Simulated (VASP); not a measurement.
# Be (P4_2/mnm) in VASP: single point with PBEsol

Aim: the single point of Be with PBEsol.

Program: VASP 6.6.1. These are calculated values, not measurements. Logs are shortened: lines on timing, memory, paths and dates and some standing lists are left out, and cuts for length are marked.

### Step 1. The cell of the first run

Symmetry: P4_2/mnm, No. 136, tetragonal system. Conventional cell: a = 3.746 Å, b = 3.746 Å, c = 2.274 Å, α = 90.00°, β = 90.00°, γ = 90.00°. Be (site symmetry m2m) has 13 Be at 2.15 to 2.70 Å within 2.8 Å.

### Step 2. Single point, PBEsol

File INCAR:

```
SYSTEM = Be
PREC = Accurate ; ENCUT = 520
EDIFF = 1E-7 ; ISMEAR = 1
SIGMA = 0.15 ; LREAL = Auto
LASPH = .True. ; NELM = 100
ALGO = Fast ; ISIF = 2
LWAVE = .False. ; LCHARG = .False.
GGA = PS ; NBANDS = 30
```

File KPOINTS:

```
regular mesh
0
Gamma
  10 10 4
  0 0 0
```

File POSCAR:

```
Be
1.0
    3.7462838694      0.0000000000      0.0000000000
    0.0000000000      3.7462838694      0.0000000000
    0.0000000000      0.0000000000      9.0947765538
Be
16
Direct
    0.2973530367      0.2973530367      0.0000000000
    0.2973530367      0.2973530367      0.2500000000
    0.2973530367      0.2973530367      0.5000000000
    0.2973530367      0.2973530367      0.7500000000
    0.7026469633      0.7026469633      0.0000000000
    0.7026469633      0.7026469633      0.2500000000
    0.7026469633      0.7026469633      0.5000000000
    0.7026469633      0.7026469633      0.7500000000
    0.2026469633      0.7973530367      0.1250000000
    0.2026469633      0.7973530367      0.3750000000
    0.2026469633      0.7973530367      0.6250000000
    0.2026469633      0.7973530367      0.8750000000
    0.7973530367      0.2026469633      0.1250000000
    0.7973530367      0.2026469633      0.3750000000
    0.7973530367      0.2026469633      0.6250000000
    0.7973530367      0.2026469633      0.8750000000
```

Potentials or basis: VASP PAW PBE potentials, release 64 (Be).

Started as:

```bash
cat potpaw_PBE.64/Be/POTCAR > POTCAR
mpirun -np 1 vasp_std > vasp.out
```

OUTCAR:

```text
SYSTEM = Be
   PREC = Accurate
   ENCUT = 520
   EDIFF = 1E-7
   ISMEAR = 1
   LREAL = Auto
   LASPH = .True.
   NELM = 100
   ISIF = 2
   GGA = PS

 ion  position               nearest neighbor table
   1  0.297  0.297  0.000-   5 2.15   9 2.22  12 2.22  13 2.22  16 2.22   9 2.22  12 2.22  13 2.22
                            16 2.22   4 2.27   2 2.27
   2  0.297  0.297  0.250-   6 2.15   9 2.22  10 2.22  13 2.22  14 2.22   9 2.22  10 2.22  13 2.22
                            14 2.22   3 2.27   1 2.27
   3  0.297  0.297  0.500-   7 2.15  10 2.22  11 2.22  14 2.22  15 2.22  10 2.22  11 2.22  14 2.22
                            15 2.22   4 2.27   2 2.27
   4  0.297  0.297  0.750-   8 2.15  11 2.22  12 2.22  15 2.22  16 2.22  11 2.22  12 2.22  15 2.22
                            16 2.22   3 2.27   1 2.27
   5  0.703  0.703  0.000-   1 2.15   9 2.22  12 2.22  13 2.22  16 2.22  13 2.22  16 2.22   9 2.22
                            12 2.22   6 2.27   8 2.27
   6  0.703  0.703  0.250-   2 2.15   9 2.22  10 2.22  13 2.22  14 2.22  13 2.22  14 2.22   9 2.22
                            10 2.22   5 2.27   7 2.27
   7  0.703  0.703  0.500-   3 2.15  10 2.22  11 2.22  14 2.22  15 2.22  14 2.22  15 2.22  10 2.22
                            11 2.22   6 2.27   8 2.27
   8  0.703  0.703  0.750-   4 2.15  11 2.22  12 2.22  15 2.22  16 2.22  15 2.22  16 2.22  11 2.22
                            12 2.22   5 2.27   7 2.27
   9  0.203  0.797  0.125-  13 2.15   2 2.22   5 2.22   6 2.22   1 2.22   1 2.22   2 2.22   5 2.22
[... 22 lines left out ...]
 A1 = (   3.7462838694,   0.0000000000,   0.0000000000)
 A2 = (   0.0000000000,   3.7462838694,   0.0000000000)
 A3 = (   0.0000000000,   0.0000000000,   9.0947765538)

Analysis of symmetry for initial positions (statically):
=====================================================================
 Subroutine PRICEL returns following result:

  LATTYP: Found a simple tetragonal cell.
 ALAT       =     3.7462838694
 C/A-ratio  =     0.6069198752

  Lattice vectors:

 A1 = (   3.7462838694,   0.0000000000,   0.0000000000)
 A2 = (   0.0000000000,   3.7462838694,   0.0000000000)
 A3 = (   0.0000000000,   0.0000000000,   2.2736941384)

   4 primitive cells build up your supercell.

 Routine SETGRP: Setting up the symmetry group for a
 simple tetragonal supercell.

 Subroutine GETGRP returns: Found 16 space group operations
 (whereof  8 operations were pure point group operations)
 out of a pool of 16 trial point group operations.

The static configuration has the point symmetry D_2h.
 The point group associated with its full space group is D_4h.

Analysis of symmetry for dynamics (positions and initial velocities):
=====================================================================
 Subroutine PRICEL returns following result:

  LATTYP: Found a simple tetragonal cell.
 ALAT       =     3.7462838694
 C/A-ratio  =     0.6069198752

  Lattice vectors:

 A1 = (   3.7462838694,   0.0000000000,   0.0000000000)
 A2 = (   0.0000000000,   3.7462838694,   0.0000000000)
 A3 = (   0.0000000000,   0.0000000000,   2.2736941384)

   4 primitive cells build up your supercell.

 Routine SETGRP: Setting up the symmetry group for a
 simple tetragonal supercell.

 Subroutine GETGRP returns: Found 16 space group operations
 (whereof  8 operations were pure point group operations)
 out of a pool of 16 trial point group operations.

The dynamic configuration has the point symmetry D_2h.
 The point group associated with its full space group is D_4h.

 Subroutine INISYM returns: Found 16 space group operations
 (whereof  8 operations are pure point group operations),
 and found     4 'primitive' translations

----------------------------------------------------------------------------------------

                                     Primitive cell

  volume of cell :      31.9105

  direct lattice vectors                    reciprocal lattice vectors
     3.746283869  0.000000000  0.000000000     0.266931187  0.000000000  0.000000000
     0.000000000  3.746283869  0.000000000     0.000000000  0.266931187  0.000000000
     0.000000000  0.000000000  2.273694138     0.000000000  0.000000000  0.439812894

  length of vectors
     3.746283869  3.746283869  2.273694138     0.266931187  0.266931187  0.439812894

  position of ions in fractional coordinates (direct lattice)
     0.297353037  0.297353037  0.000000000
     0.702646963  0.702646963  0.000000000
     0.202646963  0.797353037  0.500000000
     0.797353037  0.202646963  0.500000000

  ion indices of the primitive-cell ions
   primitive index   ion index
                 1           1
                 2           5
                 3           9
                 4          13

----------------------------------------------------------------------------------------

 KPOINTS: regular mesh

Automatic generation of k-mesh.
 Grid dimensions read from file:
 generate k-points for:   10   10    4

 Generating k-lattice:

  Cartesian coordinates                     Fractional coordinates (reciprocal lattice)
     0.026693119  0.000000000  0.000000000     0.100000000  0.000000000  0.000000000
     0.000000000  0.026693119  0.000000000     0.000000000  0.100000000  0.000000000
     0.000000000  0.000000000  0.027488306     0.000000000  0.000000000  0.250000000

  Length of vectors
     0.026693119  0.026693119  0.027488306

  Shift w.r.t. Gamma in fractional coordinates (k-lattice)
     0.000000000  0.000000000  0.000000000

 Subroutine IBZKPT returns following result:
 ===========================================

 Found     63 irreducible k-points:

 Following reciprocal coordinates:
            Coordinates               Weight
  0.000000  0.000000  0.000000      1.000000
  0.100000  0.000000  0.000000      4.000000
  0.200000  0.000000  0.000000      4.000000
  0.300000  0.000000  0.000000      4.000000
  0.400000  0.000000  0.000000      4.000000
  0.500000  0.000000  0.000000      2.000000
[... 16 lines left out ...]
  0.100000  0.000000  0.250000      8.000000
  0.200000  0.000000  0.250000      8.000000
 [... further k-points ...]
   k-points           NKPTS =     63   k-points in BZ     NKDIM =     63   number of bands    NBANDS=     30
   number of dos      NEDOS =    301   number of ions     NIONS =     16
   total plane-waves  NPLWV =  54880
   dimension x,y,z NGX =    28 NGY =   28 NGZ =   70
   dimension x,y,z NGXF=    56 NGYF=   56 NGZF=  140
   ions per type =              16
   NGX,Y,Z   is equivalent  to a cutoff of  12.43, 12.43, 12.80 a.u.
   NGXF,Y,Z  is equivalent  to a cutoff of  24.85, 24.85, 25.59 a.u.
 SYSTEM =  Be
   PREC   = accura    normal or accurate (medium, high low for compatibility)
   ISTART =      0    job   : 0-new  1-cont  2-samecut
   ICHARG =      2    charge: 1-file 2-atom 10-const
   ISPIN  =      1    spin polarized calculation?
   LNONCOLLINEAR =      F non collinear calculations
   LSORBIT =      F    spin-orbit coupling
   LASPH  =      T    aspherical Exc in radial PAW
   ENCUT  =  520.0 eV  38.22 Ry    6.18 a.u.   6.97  6.97 16.91*2*pi/ulx,y,z
   NELM   =    100;   NELMIN=  2; NELMDL= -5     # of ELM steps
   EDIFF  = 0.1E-06   stopping-criterion for ELM
   LREAL  =      T    real-space projection
   EDIFFG = 0.1E-05   stopping-criterion for IOM
   NSW    =      0    number of steps for IOM
   IBRION =     -1    ionic relax: 0-MD 1-quasi-New 2-CG
   NFREE  =      0    steps in history (QN), initial steepest desc. (CG)
   ISIF   =      2    stress and relaxation
   ISYM   =      2    0-nonsym 1-usesym 2-fastsym
   POTIM  = 0.5000    time-step for ionic-motion
   TEBEG  =    0.0;   TEEND  =   0.0 temperature during run
   PSTRESS=    0.0 pullay stress
   NELECT =      32.0000    total number of electrons
   NUPDOWN=      -1.0000    fix difference up-down
   EMIN   =  10.00;   EMAX   =-10.00  energy-range for DOS
   EFERMI =   0.00;   METHOD = LEGACY
   ISMEAR =     1;   SIGMA  =   0.15  broadening in eV -4-tet -1-fermi 0-gaus
   EFERMI_NEDOS =   21; number of points for ismear=-14 and -15
   IALGO  =     68    algorithm
   IMIX   =      4    mixing-type and parameters
     AMIX     =   0.40;   BMIX     =  1.00
     AMIX_MAG =   1.60;   BMIX_MAG =  1.00
  volume/ion in A,a.u.               =       7.98        53.84
  Fermi-wavevector in a.u.,A,eV,Ry     =   1.032271  1.950709 14.498140  1.065583
  Thomas-Fermi vector in A             =   2.166460
   LORBIT       =      0    0 simple, 1 ext, 2 COOP (PROOUT), +10 PAW based schemes
   GGA     = PS    functional components
   LHFCALC =     F    Hartree Fock is set to
   AEXX    =    0.0000 exact exchange contribution
   IVDW    =     0    specifies the selected vdW correction
   LEPSILON=     F    determine dielectric tensor
   LRPA    =     F    only Hartree local field effects (RPA)
 non-spin polarized calculation
 RMM-DIIS sequential band-by-band and
 Methfessel and Paxton  Order N= 1 SIGMA  =   0.15
  energy-cutoff  :      520.00
  volume of cell :      127.64
 maximum number of plane-waves:      3460
 NGX is ok and might be reduce to    28
   NGX = 13   NGY = 13   NGZ = 33

 number of electron      32.0000000 magnetization

 Free energy of the ion-electron system (eV)
  ---------------------------------------------------
  ext. energy  EPLUGINS =         0.00000000
  ---------------------------------------------------
  free energy    TOTEN  =       -63.14798074 eV

  energy without entropy =      -63.14903829  energy(sigma->0) =      -63.14833326

 E-fermi :   6.7391     XC(G=0): -10.5770

 val. band max:        6.7136554522   @ k =   0.1000   0.1000   0.2500
 cond. band min:       6.7488643659   @ k =   0.3000   0.0000   0.2500
 fundamental gap:      0.0352089136
 Fermi energy:         6.7391018066

 k-point     1 :       0.0000    0.0000    0.0000
  band No.  band energies     occupation
      1      -4.3519      2.00000
      2      -3.0172      2.00000
      3      -3.0172      2.00000
      4       1.0183      2.00000
      5       1.0183      2.00000
      6       1.8110      2.00000
[... 733 lines left out ...]
     27      11.0154      0.00000
     28      11.4477      0.00000

 [... further k-points ...]

 [bands above 28 left out]

------------------------ aborting loop because EDIFF is reached ----------------------------------------

  FORCE on cell =-STRESS in cart. coord.  units (eV):
  Direction    XX          YY          ZZ          XY          YZ          ZX
  --------------------------------------------------------------------------------------
  -------------------------------------------------------------------------------------
  Total       -0.2326880     -0.2326880     -0.2443782     -0.0000000      0.0000000      0.0000000
  in kB       -2.9207278     -2.9207278     -3.0674658     -0.0000000      0.0000000      0.0000000
  external PRESSURE =      -2.9696405 kB  Pullay stress =       0.0000000 kB

 VOLUME and BASIS-vectors are now :
 -----------------------------------------------------------------------------
  energy-cutoff  :      520.00
  volume of cell :      127.64
      direct lattice vectors                 reciprocal lattice vectors
     3.746283869  0.000000000  0.000000000     0.266931187  0.000000000  0.000000000
     0.000000000  3.746283869  0.000000000     0.000000000  0.266931187  0.000000000
     0.000000000  0.000000000  9.094776554     0.000000000  0.000000000  0.109953224

 POSITION                                       TOTAL-FORCE (eV/Angst)
 -----------------------------------------------------------------------------------
      1.11397      1.11397      0.00000         0.000177      0.000177     -0.000000
      1.11397      1.11397      2.27369         0.000177      0.000177     -0.000000
      1.11397      1.11397      4.54739         0.000177      0.000177      0.000000
      1.11397      1.11397      6.82108         0.000177      0.000177     -0.000000
      2.63231      2.63231      0.00000        -0.000177     -0.000177      0.000000
      2.63231      2.63231      2.27369        -0.000177     -0.000177     -0.000000
[... 8 lines left out ...]
      2.98711      0.75917      5.68424         0.000177     -0.000177     -0.000000
      2.98711      0.75917      7.95793         0.000177     -0.000177      0.000000
 -----------------------------------------------------------------------------------
    total drift:                               -0.000000      0.000000      0.000000

  FREE ENERGIE OF THE ION-ELECTRON SYSTEM (eV)
  ---------------------------------------------------
  free  energy   TOTEN  =       -63.1479807378 eV

  energy  without entropy=      -63.1490382935  energy(sigma->0) =      -63.14833326
```

It took 5.3 min on 1 thread of Intel Xeon Platinum 8488C (Sapphire Rapids), shared host; peak memory 0.31 GiB.

Results:

```yaml
Free_energy: -63.1480 eV
Pressure: -0.3 GPa
Band_gap_on_the_k_mesh: zero (bands 16 and 17 overlap by 0.73 eV)
```

Caveat: the PAW data sets were made with another functional, which shifts forces and pressure a little.

The gap in the log of VASP goes by the Fermi energy; the results here count the filled bands.